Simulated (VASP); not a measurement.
# LuTlS2 in VASP: a series of runs

Runs on LuTlS2. Level: PBEsol+D4. Tasks: single point.

Everything below comes from runs of VASP 6.6.1. Logs are shortened: lines on timing, memory, paths and dates and some standing lists are left out, and cuts for length are marked.

### Step 1. The cell of the first run

The structure is trigonal, space group R-3m (No. 166). Conventional cell: a = 3.913 Å, b = 3.913 Å, c = 22.475 Å, α = 90.00°, β = 90.00°, γ = 120.00°. Within 3.5 Å of Lu (site symmetry -3m) lie 6 S at 2.67 Å. Tl (site symmetry -3m) has 6 S at 3.24 Å and 6 Tl at 3.91 Å and 6 Lu at 4.37 Å within 4.4 Å. Within 3.7 Å of S (site symmetry 3m) lie 3 Lu at 2.67 Å and 3 Tl at 3.24 Å and 3 S at 3.63 Å.

### Step 2. Single point, PBEsol+D4 (strain zz of -0.005, then relaxed in part)

Contents of INCAR:

```
ALGO = Normal
EDIFF = 1E-6
ENCUT = 520
GGA = PS
ISIF = 2
ISMEAR = 0
IVDW = 13
LASPH = True
LCHARG = False
LREAL = False
LWAVE = False
NBANDS = 33
NELM = 100
PREC = Accurate
SIGMA = 0.01
```

Contents of KPOINTS:

```
k-points
0
Gamma
  6 6 6
```

Contents of POSCAR:

```
LuTlS2
1.0
    1.9563090142      1.1294755360      7.4917783207
   -1.9563090142      1.1294755360      7.4917783207
    0.0000000000     -2.2589510719      7.4917783207
Lu Tl S
1 1 2
Direct
    1.0000000000      0.0000000000      0.0000000000
    0.5000000000      0.5000000000      0.5000000000
    0.7298458862      0.7298458862      0.7298458862
    0.2701541138      0.2701541138      0.2701541138
```

Potentials or basis: VASP PAW PBE potentials, release 64 (Lu, Tl_d, S).

The run is started by

```
$ cat potpaw_PBE.64/Lu/POTCAR potpaw_PBE.64/Tl_d/POTCAR potpaw_PBE.64/S/POTCAR > POTCAR
$ mpirun -np 1 vasp_std > vasp.out
```

OUTCAR:

```text
EDIFF = 1E-6
   ENCUT = 520
   GGA = PS
   ISIF = 2
   ISMEAR = 0
   IVDW = 13
   LASPH = True
   LREAL = False
   NELM = 100
   PREC = Accurate

 ion  position               nearest neighbor table
   1  0.000  0.000  0.000-   3 2.67   4 2.67   3 2.67   3 2.67   4 2.67   4 2.67
   2  0.500  0.500  0.500-   4 3.24   3 3.24   4 3.24   4 3.24   3 3.24   3 3.24
   3  0.730  0.730  0.730-   1 2.67   1 2.67   1 2.67   2 3.24   2 3.24   2 3.24
   4  0.270  0.270  0.270-   1 2.67   1 2.67   1 2.67   2 3.24   2 3.24   2 3.24

  LATTYP: Found a trigonal (rhomboedric) cell.
 ALAT       =     7.8249346548
 COS(alpha) =     0.8749903703

  Lattice vectors:

 A1 = (   1.9563090142,   1.1294755360,   7.4917783207)
 A2 = (  -1.9563090142,   1.1294755360,   7.4917783207)
 A3 = (   0.0000000000,  -2.2589510719,   7.4917783207)

Analysis of symmetry for initial positions (statically):
=====================================================================
 Subroutine PRICEL returns:
 Original cell was already a primitive cell.

 Routine SETGRP: Setting up the symmetry group for a
 trigonal (rhombohedral) supercell.

 Subroutine GETGRP returns: Found 12 space group operations
 (whereof 12 operations were pure point group operations)
 out of a pool of 12 trial point group operations.

The static configuration has the point symmetry D_3d.

Analysis of symmetry for dynamics (positions and initial velocities):
=====================================================================
 Subroutine PRICEL returns:
 Original cell was already a primitive cell.

 Routine SETGRP: Setting up the symmetry group for a
 trigonal (rhombohedral) supercell.

 Subroutine GETGRP returns: Found 12 space group operations
 (whereof 12 operations were pure point group operations)
 out of a pool of 12 trial point group operations.

The dynamic configuration has the point symmetry D_3d.

 Subroutine INISYM returns: Found 12 space group operations
 (whereof 12 operations are pure point group operations),
 and found     1 'primitive' translations

----------------------------------------------------------------------------------------

                                     Primitive cell

  volume of cell :      99.3231

  direct lattice vectors                    reciprocal lattice vectors
     1.956309014  1.129475536  7.491778321     0.255583344  0.147561113  0.044493219
    -1.956309014  1.129475536  7.491778321    -0.255583344  0.147561113  0.044493219
     0.000000000 -2.258951072  7.491778321     0.000000000 -0.295122225  0.044493219

  length of vectors
     7.824934655  7.824934655  7.824934655     0.298457324  0.298457324  0.298457324

  position of ions in fractional coordinates (direct lattice)
     0.000000000  0.000000000  0.000000000
     0.500000000  0.500000000  0.500000000
     0.729845886  0.729845886  0.729845886
     0.270154114  0.270154114  0.270154114

  ion indices of the primitive-cell ions
   primitive index   ion index
                 1           1
                 2           2
                 3           3
                 4           4

----------------------------------------------------------------------------------------

 KPOINTS: k-points

Automatic generation of k-mesh.
 Grid dimensions read from file:
 generate k-points for:    6    6    6

 Generating k-lattice:

  Cartesian coordinates                     Fractional coordinates (reciprocal lattice)
     0.042597224  0.024593519  0.007415536     0.166666667 -0.000000000  0.000000000
    -0.042597224  0.024593519  0.007415536    -0.000000000  0.166666667  0.000000000
     0.000000000 -0.049187038  0.007415536     0.000000000  0.000000000  0.166666667

  Length of vectors
     0.049742887  0.049742887  0.049742887

  Shift w.r.t. Gamma in fractional coordinates (k-lattice)
     0.000000000  0.000000000  0.000000000

 Subroutine IBZKPT returns following result:
 ===========================================

 Found     32 irreducible k-points:

 Following reciprocal coordinates:
            Coordinates               Weight
  0.000000  0.000000  0.000000      1.000000
  0.166667  0.000000  0.000000      6.000000
  0.333333 -0.000000  0.000000      6.000000
  0.500000 -0.000000  0.000000      3.000000
  0.166667  0.166667  0.000000      6.000000
  0.333333  0.166667  0.000000     12.000000
[... 16 lines left out ...]
  0.500000  0.500000  0.166667      6.000000
 -0.333333  0.500000  0.166667     12.000000
 [... further k-points ...]
   k-points           NKPTS =     32   k-points in BZ     NKDIM =     32   number of bands    NBANDS=     33
   number of dos      NEDOS =    301   number of ions     NIONS =      4
   total plane-waves  NPLWV = 216000
   dimension x,y,z NGX =    60 NGY =   60 NGZ =   60
   dimension x,y,z NGXF=   120 NGYF=  120 NGZF=  120
   ions per type =               1   1   2
   NGX,Y,Z   is equivalent  to a cutoff of  12.75, 12.75, 12.75 a.u.
   NGXF,Y,Z  is equivalent  to a cutoff of  25.49, 25.49, 25.49 a.u.
 SYSTEM =  unknown system
   PREC   = accura    normal or accurate (medium, high low for compatibility)
   ISTART =      0    job   : 0-new  1-cont  2-samecut
   ICHARG =      2    charge: 1-file 2-atom 10-const
   ISPIN  =      1    spin polarized calculation?
   LNONCOLLINEAR =      F non collinear calculations
   LSORBIT =      F    spin-orbit coupling
   LASPH  =      T    aspherical Exc in radial PAW
   ENCUT  =  520.0 eV  38.22 Ry    6.18 a.u.  14.55 14.55 14.55*2*pi/ulx,y,z
   NELM   =    100;   NELMIN=  2; NELMDL= -5     # of ELM steps
   EDIFF  = 0.1E-05   stopping-criterion for ELM
   LREAL  =      F    real-space projection
   EDIFFG = 0.1E-04   stopping-criterion for IOM
   NSW    =      0    number of steps for IOM
   IBRION =     -1    ionic relax: 0-MD 1-quasi-New 2-CG
   NFREE  =      0    steps in history (QN), initial steepest desc. (CG)
   ISIF   =      2    stress and relaxation
   ISYM   =      2    0-nonsym 1-usesym 2-fastsym
   POTIM  = 0.5000    time-step for ionic-motion
   TEBEG  =    0.0;   TEEND  =   0.0 temperature during run
   PSTRESS=    0.0 pullay stress
   NELECT =      50.0000    total number of electrons
   NUPDOWN=      -1.0000    fix difference up-down
   EMIN   =  10.00;   EMAX   =-10.00  energy-range for DOS
   EFERMI =   0.00;   METHOD = LEGACY
   ISMEAR =     0;   SIGMA  =   0.01  broadening in eV -4-tet -1-fermi 0-gaus
   EFERMI_NEDOS =   21; number of points for ismear=-14 and -15
   IALGO  =     38    algorithm
   IMIX   =      4    mixing-type and parameters
     AMIX     =   0.40;   BMIX     =  1.00
     AMIX_MAG =   1.60;   BMIX_MAG =  1.00
  volume/ion in A,a.u.               =      24.83       167.57
  Fermi-wavevector in a.u.,A,eV,Ry     =   1.302311  2.461011 23.075668  1.696014
  Thomas-Fermi vector in A             =   2.433387
   LORBIT       =      0    0 simple, 1 ext, 2 COOP (PROOUT), +10 PAW based schemes
   GGA     = PS    functional components
   LHFCALC =     F    Hartree Fock is set to
   AEXX    =    0.0000 exact exchange contribution
   IVDW    =    13    specifies the selected vdW correction
   LEPSILON=     F    determine dielectric tensor
   LRPA    =     F    only Hartree local field effects (RPA)
 non-spin polarized calculation
 Gauss-broadening in eV      SIGMA  =   0.01
  energy-cutoff  :      520.00
  volume of cell :       99.32
 maximum number of plane-waves:      2710
 NGX is ok and might be reduce to    60
   NGX = 29   NGY = 29   NGZ = 29

 number of electron      49.9999998 magnetization

 Free energy of the ion-electron system (eV)
  ---------------------------------------------------
  ext. energy  EPLUGINS =         0.00000000
  ---------------------------------------------------
  free energy    TOTEN  =       -22.12838286 eV

  energy without entropy =      -22.12838286  energy(sigma->0) =      -22.12838286

 E-fermi :   4.0644     XC(G=0): -10.0335

 val. band max:        3.9917482462   @ k =   0.5000   0.5000   0.5000
 cond. band min:       4.9792681477   @ k =   0.5000   0.5000   0.0000
 fundamental gap:      0.9875199016
 Fermi energy:         4.0644466394

 k-point     1 :       0.0000    0.0000    0.0000
  band No.  band energies     occupation
      1     -51.7725      2.00000
      2     -22.5314      2.00000
      3     -22.4107      2.00000
      4     -22.4107      2.00000
      5      -9.0048      2.00000
      6      -7.8859      2.00000
[... 25 lines left out ...]
     32       9.9726      0.00000
     33      10.1348      0.00000

 k-point     2 :       0.1667    0.0000    0.0000
  band No.  band energies     occupation
      1     -51.7716      2.00000
      2     -22.5232      2.00000
      3     -22.4499      2.00000
      4     -22.4191      2.00000
      5      -8.7740      2.00000
      6      -7.9456      2.00000
[... 25 lines left out ...]
     32      10.2293      0.00000
     33      10.7599      0.00000

 k-point     3 :       0.3333   -0.0000    0.0000
  band No.  band energies     occupation
      1     -51.7697      2.00000
      2     -22.5283      2.00000
      3     -22.5055      2.00000
      4     -22.4359      2.00000
      5      -8.2960      2.00000
      6      -8.0077      2.00000
[... 25 lines left out ...]
     32       9.8457      0.00000
     33      10.4364      0.00000

 k-point     4 :       0.5000   -0.0000    0.0000
  band No.  band energies     occupation
      1     -51.7688      2.00000
      2     -22.5656      2.00000
      3     -22.4978      2.00000
      4     -22.4442      2.00000
      5      -8.0763      2.00000
      6      -8.0042      2.00000
[... 673 lines left out ...]
     32      10.3380      0.00000
     33      10.8612      0.00000

 k-point    23 :       0.5000    0.5000    0.1667
  band No.  band energies     occupation
      1     -51.7697      2.00000
      2     -22.5283      2.00000
      3     -22.5055      2.00000
      4     -22.4359      2.00000
      5      -8.3076      2.00000
      6      -7.9767      2.00000
[... 25 lines left out ...]
     32      10.1744      0.00000
     33      10.4704      0.00000

 k-point    24 :      -0.3333    0.5000    0.1667
  band No.  band energies     occupation
      1     -51.7688      2.00000
      2     -22.5450      2.00000
      3     -22.4983      2.00000
      4     -22.4647      2.00000
      5      -8.1423      2.00000
      6      -7.9150      2.00000
[... 25 lines left out ...]
     32      10.9260      0.00000
     33      11.2672      0.00000

 [... further k-points ...]

------------------------ aborting loop because EDIFF is reached ----------------------------------------

  DFT-D4 for vdW energy calculation

  Edisp (eV):   -0.74541

  FORCE on cell =-STRESS in cart. coord.  units (eV):
  Direction    XX          YY          ZZ          XY          YZ          ZX
  --------------------------------------------------------------------------------------
  -------------------------------------------------------------------------------------
  Total       0.46011     0.46011     0.66770    -0.00000     0.00000     0.00000
  in kB       7.42198     7.42198    10.77060    -0.00000     0.00000     0.00000
  external pressure =        8.54 kB  Pullay stress =        0.00 kB

 VOLUME and BASIS-vectors are now :
 -----------------------------------------------------------------------------
  energy-cutoff  :      520.00
  volume of cell :       99.32
      direct lattice vectors                 reciprocal lattice vectors
     1.956309014  1.129475536  7.491778321     0.255583344  0.147561113  0.044493219
    -1.956309014  1.129475536  7.491778321    -0.255583344  0.147561113  0.044493219
     0.000000000 -2.258951072  7.491778321     0.000000000 -0.295122225  0.044493219

 POSITION                                       TOTAL-FORCE (eV/Angst)
 -----------------------------------------------------------------------------------
      0.00000      0.00000      0.00000         0.000000      0.000000     -0.000000
      0.00000      0.00000     11.23767         0.000000      0.000000      0.000000
      0.00000      0.00000     16.40353         0.000000      0.000000      0.031361
      0.00000      0.00000      6.07180         0.000000     -0.000000     -0.031361
 -----------------------------------------------------------------------------------
    total drift:                               -0.000000     -0.000000      0.000000

  FREE ENERGIE OF THE ION-ELECTRON SYSTEM (eV)
  ---------------------------------------------------
  free  energy   TOTEN  =       -22.8737898944 eV

  energy  without entropy=      -22.8737898944  energy(sigma->0) =      -22.87378989
```

Run time: 5.6 min. Hardware: 1 thread of AMD EPYC 7R13 (Zen 3), shared host; peak memory 0.53 GiB.

Results:

* Free energy: -22.8738 eV
* Pressure: 0.9 GPa
* Largest force: 0.031 eV/Å
* Band gap on the k mesh: 0.99 eV (least direct gap 2.35 eV)
* Dispersion energy per atom: -0.186 eV

Forces in eV/Å, atoms in the order of the input:
```
Lu   0.000  0.000  0.000
Tl   0.000  0.000  0.000
S    0.000  0.000  0.031
S    0.000  0.000 -0.031
```

Caveat: the cell differs from its parent crystal (strain zz of -0.005, then relaxed in part); the PAW data sets were made with another functional, which shifts forces and pressure a little; spin-orbit coupling is left out, which moves the levels of the heavy elements. A k mesh can miss the band edges.

### Step 3. Single point, PBEsol+D4 (strain hydro of +0.005, then relaxed in part)

Contents of INCAR:

```
PREC = Accurate ; ENCUT = 520
EDIFF = 1E-7 ; ISMEAR = 0
SIGMA = 0.01 ; LREAL = False
LASPH = True ; NELM = 60
ALGO = Normal ; ISIF = 2
LWAVE = False ; LCHARG = False
GGA = PS ; IVDW = 13
NBANDS = 33
```

Contents of KPOINTS:

```
regular mesh
0
Gamma
  6 6 6
```

Contents of POSCAR:

```
LuTlS2
1.0
    1.9660905593      1.1351229137      7.5670725751
   -1.9660905593      1.1351229137      7.5670725751
    0.0000000000     -2.2702458273      7.5670725751
Lu Tl S
1 1 2
Direct
    1.0000000000      0.0000000000      0.0000000000
    0.5000000000      0.5000000000      0.5000000000
    0.7303180358      0.7303180358      0.7303180358
    0.2696819642      0.2696819642      0.2696819642
```

Potentials or basis: VASP PAW PBE potentials, release 64 (Lu, Tl_d, S).

The run is started by

```
$ cat potpaw_PBE.64/Lu/POTCAR potpaw_PBE.64/Tl_d/POTCAR potpaw_PBE.64/S/POTCAR > POTCAR
$ mpirun -np 1 vasp_std > vasp.out
```

Wall time 7.2 min (1 thread of AMD EPYC 7R13 (Zen 3), shared host); peak memory 0.49 GiB.

Results (log left out):

| Quantity | Value |
| --- | --- |
| Free energy | -22.8668 eV |
| Pressure | -2.3 GPa |
| Largest force | 0.029 eV/Å |
| Band gap on the k mesh | 1.03 eV (least direct gap 2.34 eV) |
| Dispersion energy per atom | -0.188 eV |

Forces on the atoms (eV/Å):
```
Lu   0.000  0.000  0.000
Tl   0.000  0.000  0.000
S    0.000  0.000  0.029
S    0.000  0.000 -0.029
```

Stress tensor (GPa, compression positive):
```
-2.17  0.00  0.00
 0.00 -2.17  0.00
 0.00  0.00 -2.52
```

Levels at points of the mesh, in eV from the valence-band top:
| k point | band 23 | band 24 | band 25 | band 26 | band 27 | band 28 |
| --- | --- | --- | --- | --- | --- | --- |
| (0.00, 0.00, 0.00) | -1.95 | -0.90 | -0.90 | 2.88 | 2.88 | 3.01 |
| (0.50, 0.00, 0.00) | -2.52 | -1.69 | -0.96 | 1.47 | 1.81 | 3.08 |
| (0.50, 0.50, 0.00) | -2.39 | -2.31 | -1.86 | 1.03 | 1.75 | 4.25 |
| (0.50, 0.50, 0.50) | -0.84 | -0.84 | 0.00 | 2.34 | 2.85 | 2.85 |

Caveat: the cell differs from its parent crystal (strain hydro of +0.005, then relaxed in part); the PAW data sets were made with another functional, which shifts forces and pressure a little; spin-orbit coupling is left out, which moves the levels of the heavy elements. A k mesh can miss the band edges.

(Part 1 of 2 ends here.)
